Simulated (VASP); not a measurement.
# NaLaC2O6 (Pmc2_1) in VASP: electric field gradients with r2SCAN

Aim: the electric field gradients of NaLaC2O6 with r2SCAN.

All numbers are computed with VASP 6.6.1; they aren't measurements. Logs are shortened: lines on timing, memory, paths and dates and some standing lists are left out, and cuts for length are marked.

## 1. The cell of the first run

Symmetry: Pmc2_1, No. 26, orthorhombic system. Conventional cell: a = 5.216 Å, b = 6.504 Å, c = 7.284 Å, α = 90.00°, β = 90.00°, γ = 90.00°. Within 3.2 Å of Na (site symmetry m) lie 7 O at 2.36 to 2.61 Å and 3 C at 2.93 to 3.11 Å. Within 3.4 Å of La (site symmetry m) lie 10 O at 2.55 to 2.68 Å and 3 C at 2.99 to 3.09 Å. C (site symmetry m) has 3 O at 1.30 Å within 1.7 Å. C (site symmetry m) has 3 O at 1.29 to 1.31 Å within 1.7 Å. O (site symmetry m) has 1 C at 1.30 Å within 1.7 Å. O (site symmetry 1) has 1 C at 1.29 Å within 1.7 Å. Within 1.7 Å of O (site symmetry 1) lie 1 C at 1.30 Å. Within 1.7 Å of O (site symmetry m) lie 1 C at 1.31 Å.

## 2. Electric field gradients, r2SCAN

File POSCAR:

```
NaLaC2O6
1.0
    5.2155800000      0.0000000000      0.0000000000
    0.0000000000      6.5042290000      0.0000000000
    0.0000000000      0.0000000000      7.2839270000
Na La C O
2 2 4 12
Direct
    0.5000000000      0.0173000000      0.7025490000
    0.5000000000      0.9827000000      0.2025490000
    0.0000000000      0.6323030000      0.5029790000
    0.0000000000      0.3676970000      0.0029790000
    0.5000000000      0.5338860000      0.1740260000
    0.0000000000      0.9186680000      0.9174250000
    0.5000000000      0.4661140000      0.6740260000
    0.0000000000      0.0813320000      0.4174250000
    0.5000000000      0.3589890000      0.0888860000
    0.5000000000      0.6410110000      0.5888860000
    0.7881800000      0.9863810000      0.4543630000
    0.7180860000      0.3788170000      0.7108130000
    0.7180860000      0.6211830000      0.2108130000
    0.2118200000      0.9863810000      0.4543630000
    0.0000000000      0.7377420000      0.8397850000
    0.2118200000      0.0136190000      0.9543630000
    0.2819140000      0.3788170000      0.7108130000
    0.2819140000      0.6211830000      0.2108130000
    0.0000000000      0.2622580000      0.3397850000
    0.7881800000      0.0136190000      0.9543630000
```

File INCAR.step1:

```
SYSTEM = NaLaC2O6
PREC = Accurate ; ENCUT = 520
ISMEAR = -1 ; SIGMA = 0.02
LREAL = Auto ; LASPH = .True.
NELM = 100 ; NBANDS = 78
GGA = PE ; ALGO = Normal
EDIFF = 1E-4 ; LWAVE = .True.
LCHARG = .False.
```

File INCAR.step2:

```
SYSTEM = NaLaC2O6
PREC = Accurate ; ENCUT = 520
EDIFF = 1E-8 ; ISMEAR = -1
SIGMA = 0.02 ; LREAL = Auto
LASPH = .True. ; NELM = 100
ALGO = Normal ; ISIF = 2
LWAVE = .False. ; LCHARG = .False.
METAGGA = R2SCAN ; LMIXTAU = .True.
LEFG = .True. ; NBANDS = 78
ISTART = 1
```

File KPOINTS:

```
Automatic mesh
0
Gamma
  4 3 3
  0 0 0
```

Potentials or basis: VASP PAW PBE potentials, release 64 (Na_pv, La, C, O).

Run with:

```bash
> cat potpaw_PBE.64/Na_pv/POTCAR potpaw_PBE.64/La/POTCAR potpaw_PBE.64/C/POTCAR potpaw_PBE.64/O/POTCAR > POTCAR
> cp INCAR.step1 INCAR
> mpirun -np 1 vasp_std > vasp.out
> cp INCAR.step2 INCAR
> mpirun -np 1 vasp_std > vasp.out
```

OUTCAR:

```text
SYSTEM = NaLaC2O6
   PREC = Accurate
   ENCUT = 520
   EDIFF = 1E-8
   ISMEAR = -1
   LREAL = Auto
   LASPH = .True.
   NELM = 100
   ISIF = 2
   METAGGA = R2SCAN
   ISTART = 1

 ion  position               nearest neighbor table
   1  0.500  0.017  0.703-  11 2.36  14 2.36  16 2.37  20 2.37
   2  0.500  0.983  0.203-  16 2.36  20 2.36  11 2.37  14 2.37
   3  0.000  0.632  0.503-  15 2.55  14 2.58  11 2.58  13 2.59  18 2.59  17 2.68  12 2.68  10 2.68
                            10 2.68  19 2.68
   4  0.000  0.368  0.003-  19 2.55  16 2.58  20 2.58  12 2.59  17 2.59  13 2.68  18 2.68   9 2.68
                             9 2.68  15 2.68
   5  0.500  0.534  0.174-   9 1.30  13 1.30  18 1.30
   6  0.000  0.919  0.917-  16 1.29  20 1.29  15 1.31
   7  0.500  0.466  0.674-  10 1.30  12 1.30  17 1.30
   8  0.000  0.081  0.417-  11 1.29  14 1.29  19 1.31
   9  0.500  0.359  0.089-   5 1.30   4 2.68   4 2.68
  10  0.500  0.641  0.589-   7 1.30   3 2.68   3 2.68
  11  0.788  0.986  0.454-   8 1.29   1 2.36   2 2.37   3 2.58
  12  0.718  0.379  0.711-   7 1.30   4 2.59   3 2.68
  13  0.718  0.621  0.211-   5 1.30   3 2.59   4 2.68
  14  0.212  0.986  0.454-   8 1.29   1 2.36   2 2.37   3 2.58
  15  0.000  0.738  0.840-   6 1.31   3 2.55   4 2.68
  16  0.212  0.014  0.954-   6 1.29   2 2.36   1 2.37   4 2.58
  17  0.282  0.379  0.711-   7 1.30   4 2.59   3 2.68
  18  0.282  0.621  0.211-   5 1.30   3 2.59   4 2.68
  19  0.000  0.262  0.340-   8 1.31   4 2.55   3 2.68
  20  0.788  0.014  0.954-   6 1.29   2 2.36   1 2.37   4 2.58

  LATTYP: Found a simple orthorhombic cell.
 ALAT       =     5.2155800000
 B/A-ratio  =     1.2470768352
 C/A-ratio  =     1.3965708512

  Lattice vectors:

 A1 = (   5.2155800000,   0.0000000000,   0.0000000000)
 A2 = (   0.0000000000,   6.5042290000,   0.0000000000)
 A3 = (   0.0000000000,   0.0000000000,   7.2839270000)

Analysis of symmetry for initial positions (statically):
=====================================================================
 Subroutine PRICEL returns:
 Original cell was already a primitive cell.

 Routine SETGRP: Setting up the symmetry group for a
 simple orthorhombic supercell.

 Subroutine GETGRP returns: Found  4 space group operations
 (whereof  2 operations were pure point group operations)
 out of a pool of  8 trial point group operations.

The static configuration has the point symmetry C_1h.
 The point group associated with its full space group is C_2v.

Analysis of symmetry for dynamics (positions and initial velocities):
=====================================================================
 Subroutine PRICEL returns:
 Original cell was already a primitive cell.

 Routine SETGRP: Setting up the symmetry group for a
 simple orthorhombic supercell.

 Subroutine GETGRP returns: Found  4 space group operations
 (whereof  2 operations were pure point group operations)
 out of a pool of  8 trial point group operations.

The dynamic configuration has the point symmetry C_1h.
 The point group associated with its full space group is C_2v.

 Subroutine INISYM returns: Found  4 space group operations
 (whereof  2 operations are pure point group operations),
 and found     1 'primitive' translations

----------------------------------------------------------------------------------------

                                     Primitive cell

  volume of cell :     247.0950

  direct lattice vectors                    reciprocal lattice vectors
     5.215580000  0.000000000  0.000000000     0.191733230  0.000000000  0.000000000
     0.000000000  6.504229000  0.000000000     0.000000000  0.153746124  0.000000000
     0.000000000  0.000000000  7.283927000     0.000000000  0.000000000  0.137288581

  length of vectors
     5.215580000  6.504229000  7.283927000     0.191733230  0.153746124  0.137288581

[... 106 lines left out ...]
   NSW    =      0    number of steps for IOM
   IBRION =     -1    ionic relax: 0-MD 1-quasi-New 2-CG
   NFREE  =      0    steps in history (QN), initial steepest desc. (CG)
   ISIF   =      2    stress and relaxation
   ISYM   =      2    0-nonsym 1-usesym 2-fastsym
   POTIM  = 0.5000    time-step for ionic-motion
   TEBEG  =    0.0;   TEEND  =   0.0 temperature during run
   PSTRESS=    0.0 pullay stress
   NELECT =     124.0000    total number of electrons
   NUPDOWN=      -1.0000    fix difference up-down
   EMIN   =  10.00;   EMAX   =-10.00  energy-range for DOS
   EFERMI =   0.00;   METHOD = LEGACY
   ISMEAR =    -1;   SIGMA  =   0.02  broadening in eV -4-tet -1-fermi 0-gaus
   EFERMI_NEDOS =   21; number of points for ismear=-14 and -15
   IALGO  =     38    algorithm
   IMIX   =      4    mixing-type and parameters
     AMIX     =   0.40;   BMIX     =  1.00
     AMIX_MAG =   1.60;   BMIX_MAG =  1.00
  volume/ion in A,a.u.               =      12.35        83.37
  Fermi-wavevector in a.u.,A,eV,Ry     =   1.300950  2.458440 23.027477  1.692472
  Thomas-Fermi vector in A             =   2.432116
   LORBIT       =      0    0 simple, 1 ext, 2 COOP (PROOUT), +10 PAW based schemes
   METAGGA = R2SCAN    functional components
   LHFCALC =     F    Hartree Fock is set to
   AEXX    =    0.0000 exact exchange contribution
   IVDW    =     0    specifies the selected vdW correction
   LEPSILON=     F    determine dielectric tensor
   LRPA    =     F    only Hartree local field effects (RPA)
 non-spin polarized calculation
  energy-cutoff  :      520.00
  volume of cell :      247.10
 maximum number of plane-waves:      6689
 NGX is ok and might be reduce to    40
   NGX = 19   NGY = 25   NGZ = 27

 number of electron     124.0000021 magnetization

 Free energy of the ion-electron system (eV)
  ---------------------------------------------------
  ext. energy  EPLUGINS =         0.00000000
  ---------------------------------------------------
  free energy    TOTEN  =      -224.07536818 eV

  energy without entropy =     -224.07536818  energy(sigma->0) =     -224.07536818

 E-fermi :   2.4316     XC(G=0): -10.3129

 val. band max:        1.9787563981   @ k =   0.0000   0.3333   0.0000
 cond. band min:       6.6917526329   @ k =   0.0000   0.0000   0.0000
 fundamental gap:      4.7129962348
 Fermi energy:         2.4315519547

 k-point     1 :       0.0000    0.0000    0.0000
  band No.  band energies     occupation
      1     -29.4907      2.00000
      2     -29.4409      2.00000
      3     -21.0282      2.00000
      4     -21.0064      2.00000
      5     -20.7069      2.00000
      6     -20.6958      2.00000
[... 913 lines left out ...]
     73       7.0604      0.00000
     74       7.0759      0.00000
 [bands above 74 left out]

------------------------ aborting loop because EDIFF is reached ----------------------------------------

  FORCE on cell =-STRESS in cart. coord.  units (eV):
  Direction    XX          YY          ZZ          XY          YZ          ZX
  --------------------------------------------------------------------------------------
  -------------------------------------------------------------------------------------
  Total       -6.3537386     -5.7623362     -4.0840302      0.0000000      0.0000000      0.0000000
  in kB      -41.1979783    -37.3632938    -26.4810687      0.0000000      0.0000000      0.0000000
  external PRESSURE =     -35.0141136 kB  Pullay stress =       0.0000000 kB

 VOLUME and BASIS-vectors are now :
 -----------------------------------------------------------------------------
  energy-cutoff  :      520.00
  volume of cell :      247.10
      direct lattice vectors                 reciprocal lattice vectors
     5.215580000  0.000000000  0.000000000     0.191733230  0.000000000  0.000000000
     0.000000000  6.504229000  0.000000000     0.000000000  0.153746124  0.000000000
     0.000000000  0.000000000  7.283927000     0.000000000  0.000000000  0.137288581

 POSITION                                       TOTAL-FORCE (eV/Angst)
 -----------------------------------------------------------------------------------
      2.60779      0.11252      5.11732         0.000000      0.015211     -0.020403
      2.60779      6.39171      1.47535         0.000000     -0.015211     -0.020403
      0.00000      4.11264      3.66366         0.000000      0.047292     -0.023829
      0.00000      2.39159      0.02170         0.000000     -0.047292     -0.023829
      2.60779      3.47252      1.26759         0.000000     -0.026875     -0.034873
      0.00000      5.97523      6.68246         0.000000      0.028824      0.018634
[... 12 lines left out ...]
      0.00000      1.70579      2.47497         0.000000     -0.300279      0.154419
      4.11082      0.08858      6.95151         0.292600     -0.222457     -0.066735
 -----------------------------------------------------------------------------------
    total drift:                                0.000000      0.000000      0.015339

  FREE ENERGIE OF THE ION-ELECTRON SYSTEM (eV)
  ---------------------------------------------------
  free  energy   TOTEN  =      -224.0753681819 eV

  energy  without entropy=     -224.0753681818  energy(sigma->0) =     -224.07536818

 Electric field gradients (V/A^2)
---------------------------------------------------------------------
 ion       V_xx      V_yy      V_zz      V_xy      V_xz      V_yz
---------------------------------------------------------------------
   1      -0.563    11.404   -10.841    -0.000    -0.000    -1.522
   2      -0.563    11.404   -10.841     0.000    -0.000     1.522
   3      -8.347     3.234     5.113     0.000    -0.000    15.107
   4      -8.347     3.234     5.113    -0.000    -0.000   -15.107
   5     -18.346    -7.507    25.852     0.000    -0.000   -24.777
   6     -23.393    -6.954    30.347     0.000    -0.000   -23.078
[... 12 lines left out ...]
  19    -127.461   102.639    24.822    -0.000    -0.000   -49.282
  20      38.582   -27.243   -11.339   -94.970   -44.485   -15.351
---------------------------------------------------------------------

 Electric field gradients after diagonalization (V/A^2)
 (convention: |V_zz| > |V_xx| > |V_yy|)
----------------------------------------------------------------------
 ion       V_xx      V_yy      V_zz     asymmetry (V_yy - V_xx)/ V_zz
----------------------------------------------------------------------
   1     -10.945    -0.563    11.508       0.902
   2     -10.945    -0.563    11.508       0.902
   3     -10.962    -8.347    19.309       0.135
   4     -10.962    -8.347    19.309       0.135
   5     -20.695   -18.346    39.041       0.060
   6     -23.393   -17.975    41.368       0.131
[... 12 lines left out ...]
  19     126.521     0.940  -127.461       0.985
  20    -110.216    -2.361   112.577       0.958
----------------------------------------------------------------------

           NMR quadrupolar parameters

 Cq : quadrupolar parameter    Cq=e*Q*V_zz/h
 eta: asymmetry parameters     (V_yy - V_xx)/ V_zz
 Q  : nuclear electric quadrupole moment in mb (millibarn)
----------------------------------------------------------------------
 ion       Cq(MHz)       eta       Q (mb)
----------------------------------------------------------------------
   1       0.028       0.902       1.000
   2       0.028       0.902       1.000
   3       0.047       0.135       1.000
   4       0.047       0.135       1.000
   5       0.094       0.060       1.000
   6       0.100       0.131       1.000
[... 12 lines left out ...]
  19      -0.308       0.985       1.000
  20       0.272       0.958       1.000
----------------------------------------------------------------------
```

Wall time 25 min (1 thread of Intel Xeon Platinum 8259CL at 2.50GHz (Skylake/Cascade Lake), shared host); peak memory 0.43 GiB.

Results:

| Item | Value |
| --- | --- |
| Free energy | -224.0754 eV |
| Pressure | -3.5 GPa |
| Largest force | 0.374 eV/Å |
| Band gap on the k mesh | 4.71 eV (least direct gap 4.74 eV) |
| Largest electric field gradient by atom | Na +11.5; La +19.3; C +39.0, +41.4 (each value once); O +106.5, +112.6, +120.2, -127.5 (each value once) V/Å² |

Forces in eV/Å, atoms in the order of the input:
```
Na   0.000  0.015 -0.020
Na   0.000 -0.015 -0.020
La   0.000  0.047 -0.024
La   0.000 -0.047 -0.024
C    0.000 -0.027 -0.035
C    0.000  0.029  0.019
C    0.000  0.027 -0.035
C    0.000 -0.029  0.019
O    0.000  0.296  0.166
O    0.000 -0.296  0.166
O    0.293  0.222 -0.067
O   -0.295  0.190 -0.063
O   -0.295 -0.190 -0.063
O   -0.293  0.222 -0.067
O    0.000  0.300  0.154
O   -0.293 -0.222 -0.067
O    0.295  0.190 -0.063
O    0.295 -0.190 -0.063
O    0.000 -0.300  0.154
O    0.293 -0.222 -0.067
```

Levels at points of the mesh, in eV from the valence-band top:
| k point | band 58 | band 59 | band 60 | band 61 | band 62 | band 63 | band 64 | band 65 | band 66 | band 67 |
| --- | --- | --- | --- | --- | --- | --- | --- | --- | --- | --- |
| (0.00, 0.00, 0.00) | -1.05 | -0.71 | -0.43 | -0.11 | -0.06 | 4.71 | 4.81 | 4.97 | 4.99 | 5.02 |
| (0.50, 0.00, 0.00) | -1.11 | -0.97 | -0.79 | -0.35 | -0.32 | 4.87 | 4.90 | 4.95 | 4.97 | 4.98 |

Electric field gradients, principal values (V/Å²):
```
atom    least    middle  greatest (by size)
1 Na   -0.563   -10.945              11.508
2 Na   -0.563   -10.945              11.508
3 La   -8.347   -10.962              19.309
4 La   -8.347   -10.962              19.309
 5 C  -18.346   -20.695              39.041
 6 C  -17.975   -23.393              41.368
 7 C  -18.346   -20.695              39.041
 8 C  -17.975   -23.393              41.368
 9 O   -9.431   -97.026             106.458
10 O   -9.431   -97.026             106.458
11 O   -2.361  -110.216             112.577
12 O  -10.172  -110.017             120.189
13 O  -10.172  -110.017             120.189
14 O   -2.361  -110.216             112.577
15 O    0.940   126.521            -127.461
16 O   -2.361  -110.216             112.577
17 O  -10.172  -110.017             120.189
18 O  -10.172  -110.017             120.189
19 O    0.940   126.521            -127.461
20 O   -2.361  -110.216             112.577
```

Caveat: the cell stands under tension; without QUAD_EFG the Cq values of the log hold for a quadrupole moment of 1 mb, not for the nuclei; the PAW data sets were made with another functional, which shifts forces and pressure a little; spin-orbit coupling is left out, which moves the levels of the heavy elements. A k mesh can miss the band edges.
